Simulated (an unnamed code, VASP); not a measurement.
# CsFeO2: VASP beside the unnamed code, part 3 of 4

Aim: how closely do two programs agree when they are given the same cell, functional and k mesh? The cell is taken from a series of runs on this material, whose earlier steps may have relaxed, scaled, displaced or heated it; both programs get it as it stands.

VASP 6.6.1 and the unnamed code.

So far: Starting point; the unnamed code: electric field gradients, PBE, DFT+U; VASP: electric field gradients, PBE, DFT+U.

### 3. VASP: electric field gradients, PBE, DFT+U (continued)

Level of this step: PBE, DFT+U (Fe d 5.5 eV), spin-polarised from a ferromagnetic start; plane waves and PAW (Cs_sv, Fe, O) (VASP).

Numbers of over 12 decimals in the logs are rounded to 6 here.

Parts of OUTCAR (step 3):

```text
ion  position               nearest neighbor table
   1  0.500  0.500  0.500-
   2  0.750  0.750  0.750-
   3  0.000  0.000  0.000-   5 1.86   6 1.86   7 1.86   8 1.86
   4  0.250  0.250  0.250-   5 1.86   6 1.86   7 1.86   8 1.86
   5  0.125  0.125  0.125-   3 1.86   4 1.86
   6  0.125  0.125  0.625-   3 1.86   4 1.86
   7  0.125  0.625  0.125-   3 1.86   4 1.86
   8  0.625  0.125  0.125-   3 1.86   4 1.86

  LATTYP: Found a face centered cubic cell.
 ALAT       =     8.6012503534

 Subroutine GETGRP returns: Found 48 space group operations
 (whereof 24 operations were pure point group operations)

The static configuration has the point symmetry T_d .
 The point group associated with its full space group is O_h .

 Found      8 irreducible k-points:

   k-points           NKPTS =      8   k-points in BZ     NKDIM =      8   number of bands    NBANDS=     47

   dimension x,y,z NGX =    48 NGY =   48 NGZ =   48
   dimension x,y,z NGXF=    96 NGYF=   96 NGZF=   96

   ENCUT  =  520.0 eV  38.22 Ry    6.18 a.u.  11.31 11.31 11.31*2*pi/ulx,y,z

   NELECT =      58.0000    total number of electrons

 k-points in reciprocal lattice and weights: Automatic mesh
   0.00000000  0.00000000  0.00000000       0.016
   0.25000000  0.00000000  0.00000000       0.125
   0.50000000  0.00000000  0.00000000       0.062
   0.25000000  0.25000000  0.00000000       0.094
   0.50000000  0.25000000  0.00000000       0.375
  -0.25000000  0.25000000  0.00000000       0.188
   0.50000000  0.50000000  0.00000000       0.047
  -0.25000000  0.50000000  0.25000000       0.094

atom =   3  type =  2  l = 2

 onsite density matrix

spin component  1

  1.0442 -0.0000 -0.0000  0.0000  0.0000
 -0.0000  1.0442 -0.0000  0.0000  0.0000
 -0.0000 -0.0000  0.9982 -0.0000 -0.0000
  0.0000  0.0000 -0.0000  1.0442 -0.0000
  0.0000  0.0000 -0.0000 -0.0000  0.9982

spin component  2

  0.2050  0.0000  0.0000  0.0000  0.0000
  0.0000  0.2050  0.0000 -0.0000 -0.0000
  0.0000  0.0000  0.1103  0.0000  0.0000
  0.0000 -0.0000  0.0000  0.2050  0.0000
  0.0000 -0.0000  0.0000  0.0000  0.1103

 occupancies and eigenvectors

  o =  0.1103  v =  0.0000  0.0000  0.0000  0.0000  0.0000  0.0000 -0.0000  1.0000 -0.0000 -0.0030      0.0000  0.0000  0.0000  0.0000  0.0000  0.0000  0.0000  0.0000  0.0000  0.0000
  o =  0.1103  v =  0.0000  0.0000  0.0000  0.0000  0.0000  0.0000  0.0000  0.0030  0.0000  1.0000      0.0000  0.0000  0.0000  0.0000  0.0000  0.0000  0.0000  0.0000  0.0000  0.0000
  o =  0.2050  v =  0.0000  0.0000  0.0000  0.0000  0.0000  0.0000  0.0026  0.0000 -1.0000  0.0000      0.0000  0.0000  0.0000  0.0000  0.0000  0.0000  0.0000  0.0000  0.0000  0.0000
  o =  0.2050  v =  0.0000  0.0000  0.0000  0.0000  0.0000  1.0000  0.0000  0.0000  0.0000  0.0000      0.0000  0.0000  0.0000  0.0000  0.0000  0.0000  0.0000  0.0000  0.0000  0.0000
  o =  0.2050  v =  0.0000  0.0000  0.0000  0.0000  0.0000  0.0000  1.0000  0.0000  0.0026  0.0000      0.0000  0.0000  0.0000  0.0000  0.0000  0.0000  0.0000  0.0000  0.0000  0.0000
  o =  0.9982  v =  0.0000  0.0000  0.0112  0.0000  0.9999  0.0000  0.0000  0.0000  0.0000  0.0000      0.0000  0.0000  0.0000  0.0000  0.0000  0.0000  0.0000  0.0000  0.0000  0.0000
  o =  0.9982  v =  0.0000 -0.0000  0.9999 -0.0000 -0.0112  0.0000  0.0000  0.0000  0.0000  0.0000      0.0000  0.0000  0.0000  0.0000  0.0000  0.0000  0.0000  0.0000  0.0000  0.0000
  o =  1.0442  v =  0.0000 -0.9910 -0.0000  0.1342  0.0000  0.0000  0.0000  0.0000  0.0000  0.0000      0.0000  0.0000  0.0000  0.0000  0.0000  0.0000  0.0000  0.0000  0.0000  0.0000
  o =  1.0442  v =  0.0000 -0.1342 -0.0000 -0.9910  0.0000  0.0000  0.0000  0.0000  0.0000  0.0000      0.0000  0.0000  0.0000  0.0000  0.0000  0.0000  0.0000  0.0000  0.0000  0.0000
  o =  1.0442  v =  1.0000  0.0000  0.0000  0.0000  0.0000  0.0000  0.0000  0.0000  0.0000  0.0000      0.0000  0.0000  0.0000  0.0000  0.0000  0.0000  0.0000  0.0000  0.0000  0.0000

atom =   4  type =  2  l = 2

 onsite density matrix

spin component  1

  1.0442  0.0000 -0.0000 -0.0000 -0.0000
  0.0000  1.0442 -0.0000  0.0000  0.0000
 -0.0000 -0.0000  0.9982  0.0000  0.0000
 -0.0000  0.0000  0.0000  1.0442 -0.0000
 -0.0000  0.0000  0.0000 -0.0000  0.9982

spin component  2

  0.2050 -0.0000  0.0000  0.0000  0.0000
 -0.0000  0.2050  0.0000 -0.0000 -0.0000
  0.0000  0.0000  0.1103 -0.0000 -0.0000
  0.0000 -0.0000 -0.0000  0.2050  0.0000
  0.0000 -0.0000 -0.0000  0.0000  0.1103

 occupancies and eigenvectors

  o =  0.1103  v =  0.0000  0.0000  0.0000  0.0000  0.0000  0.0000 -0.0000  0.0401 -0.0000  0.9992      0.0000  0.0000  0.0000  0.0000  0.0000  0.0000  0.0000  0.0000  0.0000  0.0000
  o =  0.1103  v =  0.0000  0.0000  0.0000  0.0000  0.0000  0.0000  0.0000  0.9992  0.0000 -0.0401      0.0000  0.0000  0.0000  0.0000  0.0000  0.0000  0.0000  0.0000  0.0000  0.0000
[...]
o =  1.0442  v =  0.0000  0.0994  0.0000  0.9951  0.0000  0.0000  0.0000  0.0000  0.0000  0.0000      0.0000  0.0000  0.0000  0.0000  0.0000  0.0000  0.0000  0.0000  0.0000  0.0000
  o =  1.0442  v =  0.0000  0.9951 -0.0000 -0.0994  0.0000  0.0000  0.0000  0.0000  0.0000  0.0000      0.0000  0.0000  0.0000  0.0000  0.0000  0.0000  0.0000  0.0000  0.0000  0.0000
  o =  1.0442  v =  1.0000  0.0000  0.0000  0.0000  0.0000  0.0000  0.0000  0.0000  0.0000  0.0000      0.0000  0.0000  0.0000  0.0000  0.0000  0.0000  0.0000  0.0000  0.0000  0.0000

 average (electrostatic) potential at core
       1 -49.4486       2 -49.4486       3 -49.0722       4 -49.0722       5 -72.0700
       6 -72.0700       7 -72.0700       8 -72.0700

 E-fermi :   2.0352

 spin component 1
 k-point     1 :       0.0000    0.0000    0.0000
  band No.  band energies     occupation
    ...
     30       0.7091      1.00000
     31       0.7091      1.00000
     32       1.7670      1.00000
     33       1.7670      1.00000
     34       1.7670      1.00000
     35       4.5933      0.00000
     36       6.8109      0.00000
     37       6.8109      0.00000
     38       6.8109      0.00000
     39       7.3258      0.00000
    ...

 k-point     2 :       0.2500    0.0000    0.0000
  band No.  band energies     occupation
    ...
     30       0.6087      1.00000
     31       0.7126      1.00000
     32       1.0517      1.00000
     33       1.6589      1.00000
     34       1.6589      1.00000
     35       5.4508      0.00000
     36       6.6064      0.00000
     37       6.6064      0.00000
     38       6.9648      0.00000
     39       7.6549      0.00000
    ...

 k-point     3 :       0.5000    0.0000    0.0000
  band No.  band energies     occupation
    ...
     30       0.6002      1.00000
     31       0.6002      1.00000
     32       0.7161      1.00000
     33       1.5578      1.00000
     34       1.5578      1.00000
     35       6.1444      0.00000
     36       6.5612      0.00000
     37       6.8932      0.00000
     38       6.8932      0.00000
     39       7.1223      0.00000
    ...

 k-point     4 :       0.2500    0.2500    0.0000
  band No.  band energies     occupation
    ...
     30       0.5456      1.00000
     31       0.6531      1.00000
     32       1.1124      1.00000
     33       1.5197      1.00000
     34       1.5197      1.00000
     35       5.7194      0.00000
     36       5.9511      0.00000
     37       7.0889      0.00000
     38       7.0889      0.00000
     39       7.5283      0.00000
    ...

 k-point     5 :       0.5000    0.2500    0.0000
  band No.  band energies     occupation
    ...
     30       0.5463      1.00000
     31       0.6545      1.00000
     32       0.6799      1.00000
     33       1.2954      1.00000
     34       1.4221      1.00000
     35       6.0124      0.00000
     36       6.2332      0.00000
     37       6.8851      0.00000
     38       6.8917      0.00000
     39       7.3290      0.00000
    ...

 k-point     6 :      -0.2500    0.2500    0.0000
  band No.  band energies     occupation
    ...
     30       0.6180      1.00000
     31       0.6910      1.00000
     32       0.8025      1.00000
     33       1.2820      1.00000
     34       1.5519      1.00000
     35       6.0638      0.00000
     36       6.4232      0.00000
     37       6.7001      0.00000
     38       6.7739      0.00000
     39       7.0198      0.00000
    ...

  Total        1.6540789      1.6540789      1.6540789     -0.0000000      0.0000000     -0.0000000
  in kB       16.6587349     16.6587349     16.6587349     -0.0000000      0.0000000     -0.0000000
  external PRESSURE =      16.6587349 kB  Pullay stress =       0.0000000 kB

  energy-cutoff  :      520.00
  volume of cell :      159.08
      direct lattice vectors                 reciprocal lattice vectors
     0.000000000  4.300625177  4.300625177    -0.116262166  0.116262166  0.116262166
     4.300625177  0.000000000  4.300625177     0.116262166 -0.116262166  0.116262166
     4.300625177  4.300625177  0.000000000     0.116262166  0.116262166 -0.116262166

 POSITION                                       TOTAL-FORCE (eV/Angst)
 -----------------------------------------------------------------------------------
      4.30063      4.30063      4.30063        -0.000000     -0.000000     -0.000000
      6.45094      6.45094      6.45094         0.000000      0.000000      0.000000
      0.00000      0.00000      0.00000         0.000000      0.000000      0.000000
      2.15031      2.15031      2.15031        -0.000000     -0.000000     -0.000000
      1.07516      1.07516      1.07516         0.000000     -0.000000      0.000000
      3.22547      3.22547      1.07516         0.000000     -0.000000      0.000000
      3.22547      1.07516      3.22547         0.000000     -0.000000      0.000000
      1.07516      3.22547      3.22547         0.000000     -0.000000      0.000000
 -----------------------------------------------------------------------------------
    total drift:                                0.000000      0.000000      0.000000

  FREE ENERGIE OF THE ION-ELECTRON SYSTEM (eV)
  ---------------------------------------------------
  free  energy   TOTEN  =       -44.2243154370 eV

  energy  without entropy=      -44.2243154370  energy(sigma->0) =      -44.22431544

 Electric field gradients after diagonalization (V/A^2)
 (convention: |V_zz| > |V_xx| > |V_yy|)
----------------------------------------------------------------------
 ion       V_xx      V_yy      V_zz     asymmetry (V_yy - V_xx)/ V_zz
----------------------------------------------------------------------
   1      -0.000    -0.000     0.001       0.000
   2      -0.000    -0.000     0.001       0.000
   3       0.001     0.001    -0.002       0.000
   4       0.001     0.001    -0.002       0.000
   5     -14.011   -14.011    28.021       0.000
   6     -14.017   -14.010    28.028       0.000
   7     -14.017   -14.010    28.028       0.000
   8     -14.017   -14.010    28.028       0.000
----------------------------------------------------------------------

 total charge
# of ion       s       p       d       tot
------------------------------------------
    1        1.833   4.707   0.032   6.572
    2        1.833   4.707   0.032   6.572
    3        0.442   0.661   5.930   7.033
    4        0.442   0.661   5.930   7.033
    5        1.554   3.458   0.000   5.012
    6        1.554   3.458   0.000   5.012
    7        1.554   3.458   0.000   5.012
    8        1.554   3.458   0.000   5.012
--------------------------------------------------
tot         10.767  24.569  11.925  47.261

 magnetization (x)
# of ion       s       p       d       tot
------------------------------------------
    1        0.000   0.000  -0.001  -0.000
    2        0.000   0.000  -0.001  -0.000
    3        0.032   0.084   4.283   4.398
    4        0.032   0.084   4.283   4.398
    5        0.013   0.252   0.000   0.265
    6        0.013   0.252   0.000   0.265
    7        0.013   0.252   0.000   0.265
    8        0.013   0.252   0.000   0.265
--------------------------------------------------
tot          0.115   1.177   8.563   9.855

[... 6 further parts left out ...]
```

The run ends at a pressure of 1.67 GPa.

### 4. Comparison

Known differences besides the potentials themselves: VASP starts from the moments at which the unnamed code ended; U acts on the PAW sphere in VASP and on atomic orbitals in the unnamed code, so only states and trends compare; the data sets hold 74 valence electrons in the unnamed code (default PAW (the set named soft_2) files) and 58 in VASP; the cutoff is 420 eV in the unnamed code and 520 eV in VASP; the unnamed code adds the response of the frozen cores to the gradients, VASP leaves it out; site moments are counted in spheres of each program's own size. Total energies have different zeros and are not compared.

The two programs side by side:

```csv
quantity,unnamed code,VASP,difference
gap on the k mesh (eV),1.718,2.001,-0.283
total moment (μB),10.00,10.00,0.00
moment on Fe3 (μB),3.79,4.40,-0.61
moment on Fe4 (μB),3.79,4.40,-0.61
moment on O5 (μB),0.29,0.27,+0.02
moment on O6 (μB),0.29,0.27,+0.02
moment on O7 (μB),0.29,0.27,+0.02
moment on O8 (μB),0.29,0.27,+0.02
Vzz at O5 (V/Å²),37.3,28.0,+9.3
Vzz at O6 (V/Å²),37.3,28.0,+9.3
Vzz at O7 (V/Å²),37.3,28.0,+9.3
Vzz at O8 (V/Å²),37.3,28.0,+9.3
```

A gap on the mesh is an upper bound, since the band edges may lie between its points.

### 5. Other set-ups

Further runs change the set-up of one program: the unnamed code's method, potentials or start, or VASP's data sets, cutoff or form of LDA. The table gives the unnamed code less VASP for each quantity, since a change that brings one quantity closer may part another.

```
                                                                       run  gap on the k mesh (eV)  total moment (μB)  Vzz at O5 (V/Å²)  Vzz at O6 (V/Å²)  Vzz at O7 (V/Å²)  Vzz at O8 (V/Å²)
                                                                  as above                   -0.28                  0               9.3               9.3               9.3               9.3
VASP with the data sets Cs_sv_GW, Fe_sv_GW and O_GW and a cutoff of 670 eV                   -0.33                  0               9.6               9.6               9.6               9.6
         VASP with the data sets Cs_sv, Fe and O_h and a cutoff of 1230 eV                   -0.28                  0               8.9               8.9               8.9               8.9
```

### 6. The unnamed code: electric field gradients, LDA

Field gradients test the density near the nuclei, where the PAW reconstruction matters most.

The cell is taken from a series of runs on this material, whose earlier steps may have relaxed, scaled, displaced or heated it; both programs get it as it stands.

input.yaml

```yaml
crystal:
  lattice:
    - [0.0, 4.3006251767, 4.3006251767]
    - [4.3006251767, 0.0, 4.3006251767]
    - [4.3006251767, 4.3006251767, 0.0]
  atoms:
    - { symbol: Cs, position: [0.5, 0.5, 0.5] }
    - { symbol: Cs, position: [0.75, 0.75, 0.75] }
    - { symbol: Fe, position: [0.0, 0.0, 0.0], spin: 5.0 }
    - { symbol: Fe, position: [0.25, 0.25, 0.25], spin: 5.0 }
    - { symbol: O, position: [0.125, 0.125, 0.125] }
    - { symbol: O, position: [0.125, 0.125, 0.625] }
    - { symbol: O, position: [0.125, 0.625, 0.125] }
    - { symbol: O, position: [0.625, 0.125, 0.125] }
magnetization:
  spin_polarized: true
kpoints:
  mp_grid: { grid: [4, 4, 4] }
scf:
  lower_state_search: "off"
  occupations: { method: fermi_dirac, width: 0.01 }
hamiltonian:
  xc: lda
output:
  efg:
    contact_densities: true
    quadrupole_moments_barn: { Cs: -0.00343, O: -0.02558 }
  forces: true
  eigenstates:
    nscf_kmesh: { grid: [4, 4, 4] }
    top_band: c77
    magnetocrystalline_anisotropy:
      directions:
        - [1, 0, 0]
        - [0, 1, 0]
        - [0, 0, 1]
        - [1, 1, 0]
        - [1, 0, 1]
        - [0, 1, 1]
        - [1, 1, 1]
```

The run is started by

```bash
$ dft run input.yaml --threads 2 --pin off --max-ram 5120MiB --backend cpu --events-out ev --progress --plain --runs-dir out
```

The log of the run:

```text
[...]
Crystal: 8 atoms, lattice volume = 159.083 Å³
Basis set: ecut = 420 eV, 3119 PW (Γ)
Bands: 51, of which v1, the nominal top of the filled ones, is band 37 counted from 1 (36 counted from 0)
Symmetry: 48 space group operations
[...]
k-points: 8 of 64
[...]
Starting moments: Σ|m| = 10 μB on 2 of 8 sites
[...]
k-point 0 ↑: bands = [... 33 lower, 4.5027, 4.8854, 4.8854, 4.8854, 6.4148, 6.4148, 7.9472, 7.9472, ... 10 higher]
  k-point 1 ↑: bands = [... 33 lower, 4.8893, 5.0031, 5.3945, 5.3945, 6.3723, 6.3723, 7.2671, 7.8038, ... 10 higher]
  k-point 2 ↑: bands = [... 33 lower, 4.8932, 5.8723, 5.8723, 5.9577, 6.1932, 6.2108, 6.2108, 7.6609, ... 10 higher]
  k-point 7 ↓: bands = [... 33 lower, 7.8055, 8.2427, 8.2427, 8.6736, 8.6736, 9.0386, 9.0386, 9.5720, ... 10 higher]
[key lines of the parts left out:]
SCF converged after 17 iterations
Magnetization: 8.3973 μB (41.1986 up, 32.8014 down)
Free energy (F): -22070.535744 eV
Fermi energy:    7.493501 eV
```

It took 29 s on 2 threads of Arm Neoverse V2, shared host; peak memory 0.59 GiB.

(Continued in part 4 of 4.)

[Lines on the potential files, build, host, timing and source positions are cut from VASP's logs without a mark.]

[Logs are printed without paths, hosts, clocks, repeated set-up lines and the standing remarks that a program may print on its own settings, such as how far it seeks lower states.]

[Hosts, paths, dates, database ids (printed as entryN), source tags and the programs' standing remarks are cut or masked in the printed files.]
